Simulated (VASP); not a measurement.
# Gap, carriers and strain in BaS, part 4 of 9

Aim: the gap of BaS, the masses at its band edges and their response to strain. The start is a cell from a database of measured crystal structures.

VASP 6.6.1, plane waves and PAW; the level of theory is named at each step.

So far, least gap on mesh and path (eV): step 3 (bands on a dense mesh, PBE) 2.11; step 5 (bands with spin-orbit coupling, PBE, spin-orbit coupling) 2.06.

**7. Dielectric tensor, Born charges and zone-centre modes**

This step: PBE; plane waves and PAW (Ba_sv, S) (VASP 6.6.1).

Perturbation theory gives the screening, the Born charges and the zone-centre modes; it wants a tight threshold.

INCAR

```
SYSTEM = BaS
PREC = Accurate
ENCUT = 400
EDIFF = 1E-08
NELM = 100
ISMEAR = 0
SIGMA = 0.02
LREAL = .FALSE.
ALGO = Normal
GGA = PE
NBANDS = 14
LORBIT = 11
LWAVE = .FALSE.
LCHARG = .FALSE.
KPAR = 4
IBRION = 8
LEPSILON = .TRUE.
```

POSCAR

```
BaS
1.0
    0.0000000000      3.1937500000      3.1937500000
    3.1937500000      0.0000000000      3.1937500000
    3.1937500000      3.1937500000      0.0000000000
Ba S
1 1
Direct
    0.0000000000      0.0000000000      0.0000000000
    0.5000000000      0.5000000000      0.5000000000
```

KPOINTS

```
Automatic mesh
0
Gamma
12 12 12
0 0 0
```

The projector-augmented-wave data sets are Ba_sv and S (PBE family, release 64).

Command:

```sh
> mpirun -np 4 vasp_std
```

Log:

```text
[... set-up lines as in an earlier step ...]
 entering main loop
       N       E                     dE             d eps       ncg     rms          rms(c)
DAV:   1     0.714756868482E+02    0.71476E+02   -0.58985E+03  2016   0.807E+02
DAV:   2    -0.652754708322E+01   -0.78003E+02   -0.71137E+02  2698   0.160E+02
DAV:   3    -0.105778831577E+02   -0.40503E+01   -0.40214E+01  2686   0.388E+01
DAV:   4    -0.106634050661E+02   -0.85522E-01   -0.85491E-01  2604   0.582E+00
DAV:   5    -0.106653721241E+02   -0.19671E-02   -0.19669E-02  2812   0.740E-01    0.481E+00
DAV:   6    -0.101662593185E+02    0.49911E+00   -0.80072E-01  2442   0.529E+00    0.333E+00
DAV:   7    -0.101691801460E+02   -0.29208E-02   -0.21466E-01  2718   0.255E+00    0.211E+00
DAV:   8    -0.101822649138E+02   -0.13085E-01   -0.25731E-02  2194   0.110E+00    0.212E-01
DAV:   9    -0.101829955608E+02   -0.73065E-03   -0.41633E-03  2604   0.460E-01    0.148E-01
DAV:  10    -0.101838404839E+02   -0.84492E-03   -0.95913E-04  2166   0.199E-01    0.426E-02
DAV:  11    -0.101839427057E+02   -0.10222E-03   -0.13318E-04  2430   0.689E-02    0.168E-02
DAV:  12    -0.101839466338E+02   -0.39281E-05   -0.76328E-06  2430   0.182E-02    0.543E-03
DAV:  13    -0.101839464895E+02    0.14433E-06   -0.42059E-07  2474   0.392E-03    0.181E-03
DAV:  14    -0.101839465363E+02   -0.46825E-07   -0.45110E-08  2514   0.143E-03    0.471E-04
DAV:  15    -0.101839465313E+02    0.49820E-08   -0.96068E-10  1524   0.215E-04
   1 F= -.10183947E+02 E0= -.10183947E+02  d E =-.186558E-20
 Linear response reoptimize wavefunctions to high precision
DAV:   1    -0.101839465279E+02    0.33806E-08   -0.23639E-10  1644   0.105E-04
DAV:   2    -0.101839465279E+02   -0.54570E-11   -0.37408E-11  1272   0.371E-05
 Linear response G [H, r] |phi>, progress :
  Direction:   1
       N       E                     dE             d eps       ncg     rms
RMM:   1    -0.609042002535E+02   -0.60904E+02    0.31716E+02  4594   0.846E+01
RMM:   2    -0.640197619675E+02   -0.31156E+01   -0.12053E+01  3782   0.151E+01
RMM:   3    -0.643389837640E+02   -0.31922E+00   -0.20439E+00  4290   0.438E+00
RMM:   4    -0.643661183364E+02   -0.27135E-01   -0.13581E-01  4499   0.104E+00
RMM:   5    -0.643683899189E+02   -0.22716E-02   -0.72360E-03  4583   0.269E-01
RMM:   6    -0.643686404948E+02   -0.25058E-03   -0.19695E-03  4626   0.743E-02
RMM:   7    -0.643686671915E+02   -0.26697E-04   -0.65892E-04  4686   0.245E-02
RMM:   8    -0.643686708507E+02   -0.36592E-05    0.31077E-04  4595   0.777E-03
RMM:   9    -0.643686714909E+02   -0.64024E-06   -0.14085E-04  4472   0.262E-03
RMM:  10    -0.643686711752E+02    0.31575E-06    0.80650E-05  4316   0.975E-04
RMM:  11    -0.643686712460E+02   -0.70823E-07    0.10555E-05  3969   0.439E-04
RMM:  12    -0.643686710372E+02    0.20878E-06    0.62822E-07  3251   0.259E-04
RMM:  13    -0.643686714169E+02   -0.37971E-06    0.14220E-05  2684   0.206E-04
RMM:  14    -0.643686709558E+02    0.46115E-06    0.70047E-06  2336   0.186E-04
RMM:  15    -0.643686713198E+02   -0.36402E-06    0.31468E-05  2167   0.182E-04
RMM:  16    -0.643686713632E+02   -0.43356E-07    0.90366E-06  2038   0.182E-04
RMM:  17    -0.643686713458E+02    0.17345E-07    0.27846E-05  1949   0.181E-04
 Linear response G [H, r] |phi>, progress :
  Direction:   2
       N       E                     dE             d eps       ncg     rms
RMM:   1    -0.496675704296E+02   -0.49668E+02    0.42721E+02  4540   0.871E+01
RMM:   2    -0.538943790451E+02   -0.42268E+01   -0.89369E+00  3780   0.149E+01
RMM:   3    -0.541381723867E+02   -0.24379E+00   -0.13642E+00  4310   0.414E+00
RMM:   4    -0.541570376581E+02   -0.18865E-01   -0.84243E-02  4533   0.987E-01
RMM:   5    -0.541590727800E+02   -0.20351E-02   -0.54535E-03  4611   0.260E-01
RMM:   6    -0.541592563521E+02   -0.18357E-03   -0.81554E-04  4662   0.745E-02
RMM:   7    -0.541592793679E+02   -0.23016E-04    0.19127E-03  4719   0.240E-02
RMM:   8    -0.541592848455E+02   -0.54776E-05    0.16984E-03  4672   0.794E-03
RMM:   9    -0.541592854377E+02   -0.59223E-06    0.36228E-05  4575   0.247E-03
RMM:  10    -0.541592852682E+02    0.16946E-06    0.16094E-04  4415   0.880E-04
RMM:  11    -0.541592852559E+02    0.12324E-07    0.13489E-05  4045   0.368E-04
RMM:  12    -0.541592853711E+02   -0.11516E-06    0.20712E-05  3274   0.213E-04
RMM:  13    -0.541592853586E+02    0.12499E-07    0.36154E-05  2627   0.170E-04
RMM:  14    -0.541592855169E+02   -0.15833E-06    0.13205E-05  2341   0.160E-04
RMM:  15    -0.541592853584E+02    0.15852E-06    0.25761E-05  2198   0.159E-04
RMM:  16    -0.541592853267E+02    0.31734E-07    0.14081E-05  2086   0.159E-04
 Linear response G [H, r] |phi>, progress :
  Direction:   3
       N       E                     dE             d eps       ncg     rms
RMM:   1    -0.562969593082E+02   -0.56297E+02    0.36373E+02  4430   0.836E+01
RMM:   2    -0.587267396500E+02   -0.24298E+01   -0.12921E+01  3731   0.149E+01
RMM:   3    -0.590055463587E+02   -0.27881E+00   -0.18799E+00  4157   0.411E+00
RMM:   4    -0.590313742737E+02   -0.25828E-01   -0.12087E-01  4358   0.999E-01
RMM:   5    -0.590338898554E+02   -0.25156E-02   -0.71258E-03  4413   0.265E-01
RMM:   6    -0.590341700048E+02   -0.28015E-03   -0.52690E-04  4458   0.763E-02
RMM:   7    -0.590341974117E+02   -0.27407E-04   -0.79634E-04  4387   0.254E-02
RMM:   8    -0.590342004436E+02   -0.30319E-05   -0.33198E-04  4209   0.859E-03
RMM:   9    -0.590342010216E+02   -0.57798E-06   -0.20559E-04  4099   0.292E-03
RMM:  10    -0.590342010211E+02    0.42995E-09   -0.49783E-05  3977   0.112E-03
RMM:  11    -0.590342010711E+02   -0.50006E-07   -0.12334E-05  3676   0.510E-04
RMM:  12    -0.590342009461E+02    0.12507E-06    0.48479E-05  3018   0.310E-04
RMM:  13    -0.590342009068E+02    0.39285E-07   -0.21258E-06  2557   0.250E-04
RMM:  14    -0.590342009050E+02    0.18215E-08   -0.60229E-06  2284   0.226E-04
RMM:  15    -0.590342008852E+02    0.19727E-07    0.93609E-07  2105   0.220E-04
RMM:  16    -0.590342009312E+02   -0.45987E-07    0.17358E-06  1988   0.219E-04
RMM:  17    -0.590342009394E+02   -0.82254E-08    0.29154E-06  1873   0.218E-04
 Linear response to external field (no local field effect), progress :
  Direction:   1
       N       E                     dE             d eps       ncg     rms          rms(c)
RMM:   1    -0.980445815308E+00   -0.98045E+00   -0.42798E+00  4576   0.394E+00
RMM:   2    -0.101077842849E+01   -0.30333E-01   -0.99983E-02  4261   0.922E-01
RMM:   3    -0.101335193760E+01   -0.25735E-02   -0.53061E-03  4471   0.226E-01
RMM:   4    -0.101353912331E+01   -0.18719E-03   -0.36531E-04  4708   0.587E-02
[...]
RMM:  11    -0.630268839682E+00    0.13436E-07   -0.81395E-07  2076   0.554E-05
RMM:  12    -0.630268839695E+00   -0.12796E-10   -0.60921E-09  1872   0.544E-05
 change of polarisation eV/A/(eV/A) component  3 :     0.079    -0.082     1.261
 dielectric tensor                  component  3 :     0.219    -0.228     4.501
 Linear response to external field, progress :
  Direction:   1
       N       E                     dE             d eps       ncg     rms          rms(c)
RMM:   1    -0.757503449451E+00   -0.75750E+00   -0.30918E+00 10219   0.360E+00
RMM:   2    -0.777516237132E+00   -0.20013E-01   -0.75800E-02  9471   0.826E-01    0.161E+00
RMM:   3    -0.717563535587E+00    0.59953E-01   -0.11373E-01  8403   0.144E+00    0.816E-01
RMM:   4    -0.745918761560E+00   -0.28355E-01   -0.64413E-02  8372   0.115E+00    0.284E-01
RMM:   5    -0.778157746875E+00   -0.32239E-01   -0.33845E-03  8283   0.388E-01    0.602E-02
RMM:   6    -0.781006674684E+00   -0.28489E-02   -0.49739E-04  9470   0.912E-02    0.284E-02
RMM:   7    -0.782182949989E+00   -0.11763E-02   -0.76769E-05  8980   0.377E-02    0.784E-03
RMM:   8    -0.782710197786E+00   -0.52725E-03   -0.44050E-05  9326   0.151E-02    0.187E-03
RMM:   9    -0.782722000546E+00   -0.11803E-04   -0.24177E-05 10115   0.412E-03    0.855E-04
RMM:  10    -0.782774068000E+00   -0.52067E-04   -0.19596E-05  9225   0.216E-03    0.178E-04
RMM:  11    -0.782759342767E+00    0.14725E-04   -0.43798E-06 10022   0.667E-04    0.623E-05
RMM:  12    -0.782759550324E+00   -0.20756E-06   -0.36218E-06  9711   0.216E-04    0.274E-05
RMM:  13    -0.782759608006E+00   -0.57683E-07   -0.67311E-07  7180   0.800E-05    0.167E-05
RMM:  14    -0.782759734718E+00   -0.12671E-06   -0.30944E-07  5309   0.531E-05    0.303E-06
 change of polarisation eV/A/(eV/A) component  1 :     1.398     0.142     0.059
 dielectric tensor                  component  1 :     4.882     0.395     0.164
 Linear response to external field, progress :
  Direction:   2
       N       E                     dE             d eps       ncg     rms          rms(c)
RMM:   1    -0.757764236639E+00   -0.75776E+00   -0.30944E+00 10240   0.360E+00
RMM:   2    -0.777522410620E+00   -0.19758E-01   -0.75818E-02  9511   0.828E-01    0.161E+00
RMM:   3    -0.717573199155E+00    0.59949E-01   -0.11376E-01  8421   0.144E+00    0.815E-01
RMM:   4    -0.745934300356E+00   -0.28361E-01   -0.64575E-02  8391   0.115E+00    0.284E-01
RMM:   5    -0.778182291260E+00   -0.32248E-01   -0.33828E-03  8293   0.388E-01    0.600E-02
RMM:   6    -0.781017094918E+00   -0.28348E-02   -0.49674E-04  9508   0.912E-02    0.281E-02
RMM:   7    -0.782184235958E+00   -0.11671E-02   -0.11199E-04  9021   0.378E-02    0.785E-03
RMM:   8    -0.782713305502E+00   -0.52907E-03   -0.30678E-05  9345   0.152E-02    0.193E-03
RMM:   9    -0.782721920651E+00   -0.86151E-05   -0.27502E-05 10164   0.413E-03    0.862E-04
RMM:  10    -0.782774031926E+00   -0.52111E-04   -0.15592E-05  9255   0.215E-03    0.147E-04
RMM:  11    -0.782759422689E+00    0.14609E-04   -0.52855E-06 10068   0.656E-04    0.620E-05
RMM:  12    -0.782759657505E+00   -0.23482E-06   -0.34163E-06  9740   0.211E-04    0.282E-05
RMM:  13    -0.782759734494E+00   -0.76989E-07   -0.67487E-07  7287   0.806E-05    0.166E-05
RMM:  14    -0.782759844086E+00   -0.10959E-06   -0.24385E-07  5228   0.522E-05    0.394E-06
 change of polarisation eV/A/(eV/A) component  2 :     0.118     1.398     0.020
 dielectric tensor                  component  2 :     0.329     4.882     0.055
 Linear response to external field, progress :
  Direction:   3
       N       E                     dE             d eps       ncg     rms          rms(c)
RMM:   1    -0.757764188699E+00   -0.75776E+00   -0.30944E+00 10239   0.360E+00
RMM:   2    -0.777522347564E+00   -0.19758E-01   -0.75814E-02  9510   0.828E-01    0.161E+00
RMM:   3    -0.717573366372E+00    0.59949E-01   -0.11375E-01  8421   0.144E+00    0.815E-01
RMM:   4    -0.745934325655E+00   -0.28361E-01   -0.64575E-02  8391   0.115E+00    0.284E-01
RMM:   5    -0.778182282006E+00   -0.32248E-01   -0.33826E-03  8293   0.388E-01    0.600E-02
RMM:   6    -0.781017380869E+00   -0.28351E-02   -0.49645E-04  9514   0.912E-02    0.281E-02
RMM:   7    -0.782184394302E+00   -0.11670E-02   -0.10246E-04  9019   0.378E-02    0.786E-03
RMM:   8    -0.782713455223E+00   -0.52906E-03   -0.46681E-05  9338   0.152E-02    0.193E-03
RMM:   9    -0.782721857564E+00   -0.84023E-05   -0.20784E-05 10154   0.412E-03    0.861E-04
RMM:  10    -0.782773960525E+00   -0.52103E-04   -0.16751E-05  9251   0.216E-03    0.146E-04
RMM:  11    -0.782759428899E+00    0.14532E-04   -0.42936E-06 10058   0.659E-04    0.620E-05
RMM:  12    -0.782759685175E+00   -0.25628E-06   -0.34941E-06  9710   0.212E-04    0.286E-05
RMM:  13    -0.782759748504E+00   -0.63328E-07   -0.60373E-07  7289   0.817E-05    0.168E-05
RMM:  14    -0.782759856081E+00   -0.10758E-06   -0.26004E-07  5275   0.529E-05    0.397E-06
 change of polarisation eV/A/(eV/A) component  3 :     0.030     0.103     1.398
 dielectric tensor                  component  3 :     0.084     0.286     4.882
 Linear response DOF=           2
 Linear response progress:
  Degree of freedom:   1/  2
       N       E                     dE             d eps       ncg     rms          rms(c)
RMM:   1    -0.193115452576E+00   -0.19312E+00    0.18889E-01  8155   0.269E+00
RMM:   2    -0.200316853695E+00   -0.72014E-02   -0.24838E-02  8381   0.642E-01    0.858E-02
RMM:   3    -0.201133616383E+00   -0.81676E-03   -0.15233E-03  9569   0.174E-01    0.610E-02
RMM:   4    -0.201608525887E+00   -0.47491E-03   -0.15683E-04  8822   0.753E-02    0.154E-02
RMM:   5    -0.201752749426E+00   -0.14422E-03   -0.10593E-05  9673   0.173E-02    0.740E-03
RMM:   6    -0.201875979682E+00   -0.12323E-03   -0.14493E-06  8831   0.887E-03    0.124E-03
RMM:   7    -0.201867987762E+00    0.79919E-05   -0.19299E-07  9926   0.179E-03    0.532E-04
RMM:   8    -0.201873755085E+00   -0.57673E-05    0.18202E-07  9442   0.851E-04    0.122E-04
RMM:   9    -0.201873790712E+00   -0.35627E-07    0.18979E-08  9985   0.275E-04    0.595E-05
RMM:  10    -0.201874019867E+00   -0.22916E-06    0.60189E-08 10140   0.942E-05    0.203E-05
RMM:  11    -0.201874116259E+00   -0.96392E-07    0.16119E-08 10345   0.336E-05    0.665E-06
RMM:  12    -0.201874145507E+00   -0.29248E-07    0.61692E-09 10207   0.138E-05    0.961E-07
RMM:  13    -0.201874160581E+00   -0.15074E-07    0.35565E-09  9453   0.641E-06    0.352E-07
RMM:  14    -0.201874161343E+00   -0.76135E-09    0.17254E-09  7349   0.401E-06    0.127E-07
 first order change of Fermi-energy  -0.73213E-04
 force on displaced ion       1 direction 1 :  -2.116   0.000   0.000
 Born effective charge ion    1 direction 1 :   2.617   0.000   0.000
 Linear response progress:
  Degree of freedom:   2/  2
       N       E                     dE             d eps       ncg     rms          rms(c)
RMM:   1    -0.112651412437E+00   -0.11265E+00    0.14296E-03 10270   0.167E+00
RMM:   2    -0.110676454565E+00    0.19750E-02   -0.32237E-03  7630   0.282E-01    0.850E-02
RMM:   3    -0.111252167535E+00   -0.57571E-03   -0.39834E-04  7467   0.821E-02    0.403E-02
RMM:   4    -0.111883018060E+00   -0.63085E-03   -0.20391E-04  7652   0.572E-02    0.180E-02
RMM:   5    -0.111937440010E+00   -0.54422E-04   -0.22823E-05  8359   0.251E-02    0.816E-03
RMM:   6    -0.111942093246E+00   -0.46532E-05   -0.24252E-06  9539   0.449E-03    0.677E-03
RMM:   7    -0.111951174168E+00   -0.90809E-05    0.31269E-06  8578   0.287E-03    0.352E-03
RMM:   8    -0.111954471474E+00   -0.32973E-05    0.10970E-05  8727   0.148E-03    0.142E-03
RMM:   9    -0.111957057376E+00   -0.25859E-05    0.40337E-06  9006   0.564E-04    0.493E-04
RMM:  10    -0.111957138059E+00   -0.80683E-07    0.70666E-06  9681   0.234E-04    0.194E-04
RMM:  11    -0.111957147488E+00   -0.94290E-08    0.99524E-08  9960   0.593E-05    0.110E-04
 first order change of Fermi-energy   0.80430E-04
 force on displaced ion       2 direction 1 :  -2.119   0.000   0.000
 Born effective charge ion    2 direction 1 :  -2.618   0.000   0.000
 Born effective charges drift removed
 Linear response finished
```

Elapsed: 2.4 min, on 4 MPI ranks of Intel Xeon 6975P-C (Granite Rapids), shared host; peak memory 1.7 GiB.

Parts of OUTCAR (step 7):

```text
   k-points           NKPTS =     72   k-points in BZ     NKDIM =     72   number of bands    NBANDS=     14

   NELECT =      16.0000    total number of electrons

  Total        0.5818567      0.5818567      0.5818567     -0.0000000      0.0000000      0.0000000
  in kB       14.3084911     14.3084911     14.3084911     -0.0000000      0.0000000      0.0000000
  external PRESSURE =      14.3084911 kB  Pullay stress =       0.0000000 kB

 POSITION                                       TOTAL-FORCE (eV/Angst)
 -----------------------------------------------------------------------------------
      0.00000      0.00000      0.00000        -0.000000     -0.000000     -0.000000
      3.19375      3.19375      3.19375         0.000000      0.000000      0.000000
 -----------------------------------------------------------------------------------
    total drift:                               -0.000000      0.000000      0.000000

 MACROSCOPIC STATIC DIELECTRIC TENSOR (including local field effects in DFT)
 ------------------------------------------------------
           4.881893     0.000000     0.000000
          -0.000000     4.881893     0.000000
          -0.000000    -0.000000     4.881893
 ------------------------------------------------------

 PIEZOELECTRIC TENSOR (including local field effects)  for field in x, y, z        (C/m^2)
          XX          YY          ZZ          XY          YZ          ZX
  --------------------------------------------------------------------------------
  x     0.00000     0.00000     0.00000     0.00000     0.00000     0.00000
  y     0.00000     0.00000     0.00000     0.00000     0.00000     0.00000
  z     0.00000     0.00000     0.00000     0.00000     0.00000     0.00000

 BORN EFFECTIVE CHARGES (including local field effects) (in |e|, cummulative output)
 ---------------------------------------------------------------------------------
 ion    1
    1     2.61756     0.00000    -0.00000
    2    -0.00000     2.61756    -0.00000
    3     0.00000    -0.00000     2.61756
 ion    2
    1    -2.61756    -0.00000     0.00000
    2     0.00000    -2.61756     0.00000
    3    -0.00000     0.00000    -2.61756

 Eigenvectors and eigenvalues of the dynamical matrix
 ----------------------------------------------------

   1 f  =    4.462489 THz    28.038643 2PiTHz  148.852597 cm-1    18.455362 meV
             X         Y         Z           dx          dy          dz
      0.000000  0.000000  0.000000     0.000000    0.434868    0.000000
      3.193750  3.193750  3.193750     0.000000   -0.900494    0.000000

   2 f  =    4.462489 THz    28.038643 2PiTHz  148.852597 cm-1    18.455362 meV
             X         Y         Z           dx          dy          dz
      0.000000  0.000000  0.000000    -0.434868    0.000000    0.000000
      3.193750  3.193750  3.193750     0.900494    0.000000    0.000000

   3 f  =    4.462489 THz    28.038643 2PiTHz  148.852597 cm-1    18.455362 meV
             X         Y         Z           dx          dy          dz
      0.000000  0.000000  0.000000     0.000000    0.000000   -0.434868
      3.193750  3.193750  3.193750     0.000000    0.000000    0.900494

   4 f/i=    0.001076 THz     0.006761 2PiTHz    0.035891 cm-1     0.004450 meV
             X         Y         Z           dx          dy          dz
      0.000000  0.000000  0.000000     0.900494    0.000000    0.000000
      3.193750  3.193750  3.193750     0.434868    0.000000    0.000000

   5 f/i=    0.001076 THz     0.006761 2PiTHz    0.035891 cm-1     0.004450 meV
             X         Y         Z           dx          dy          dz
      0.000000  0.000000  0.000000     0.000000   -0.900494    0.000000
      3.193750  3.193750  3.193750     0.000000   -0.434868    0.000000

   6 f/i=    0.001076 THz     0.006761 2PiTHz    0.035891 cm-1     0.004450 meV
             X         Y         Z           dx          dy          dz
      0.000000  0.000000  0.000000     0.000000    0.000000    0.900494
      3.193750  3.193750  3.193750     0.000000    0.000000    0.434868

 MACROSCOPIC STATIC DIELECTRIC TENSOR IONIC CONTRIBUTION
 ------------------------------------------------------
           8.987378    -0.000000     0.000000
          -0.000000     8.987378     0.000000
           0.000000     0.000000     8.987378
 ------------------------------------------------------

 ELASTIC MODULI CONTR FROM IONIC RELAXATION (kBar)
 Direction    XX          YY          ZZ          XY          YZ          ZX
 --------------------------------------------------------------------------------
 XX           0.0000      0.0000      0.0000      0.0000      0.0000      0.0000
 YY           0.0000      0.0000      0.0000      0.0000      0.0000      0.0000
 ZZ           0.0000      0.0000      0.0000      0.0000      0.0000      0.0000
 XY           0.0000      0.0000      0.0000      0.0000      0.0000      0.0000
 YZ           0.0000      0.0000      0.0000      0.0000      0.0000      0.0000
 ZX           0.0000      0.0000      0.0000      0.0000      0.0000      0.0000
 --------------------------------------------------------------------------------

 PIEZOELECTRIC TENSOR IONIC CONTR  for field in x, y, z        (C/m^2)
          XX          YY          ZZ          XY          YZ          ZX
  --------------------------------------------------------------------------------
  x     0.00000     0.00000     0.00000     0.00000     0.00000     0.00000
  y     0.00000     0.00000     0.00000     0.00000     0.00000     0.00000
  z     0.00000     0.00000     0.00000     0.00000     0.00000     0.00000

[... 7 parts as in an earlier step ...]

[... 3 further parts left out ...]
```

Energies printed during the response cycles are not total energies of the cell.

This step gave:

```yaml
bands: 14
irreducible_k_points: 72
pressure_of_the_cell: 1.431 GPa
largest_force_of_the_cell: 0 eV/Å
fermi_energy: 1.575 eV
least_direct_gap_on_the_k_mesh: 2.244 eV
```

Electronic dielectric tensor with local fields:

```
4.88 0.00 0.00
0.00 4.88 0.00
0.00 0.00 4.88
```

Ionic part of the static dielectric tensor:

```
8.99 0.00 0.00
0.00 8.99 0.00
0.00 0.00 8.99
```

Born effective charge (e), principal values of the symmetric part by kind of site:

```
atom  atoms with these values    low  middle   high   mean
 Ba1                        1   2.62    2.62   2.62   2.62
  S2                        1  -2.62   -2.62  -2.62  -2.62
```

In full for S2:

```
-2.62  0.00  0.00
 0.00 -2.62  0.00
 0.00  0.00 -2.62
```

(Continued in part 5 of 9.)

[Lines on the potential files, build, host, timing and source positions are cut from VASP's logs without a mark.]

[Logs are printed without paths, hosts, clocks, repeated set-up lines and the standing remarks that a program may print on its own settings, such as how far it seeks lower states.]

[Hosts, paths, dates, database ids (printed as entryN), source tags and the programs' standing remarks are cut or masked in the printed files.]

[In band tables of VASP the shares of atoms and orbitals are scaled to a sum of 1 inside the atoms' spheres.]
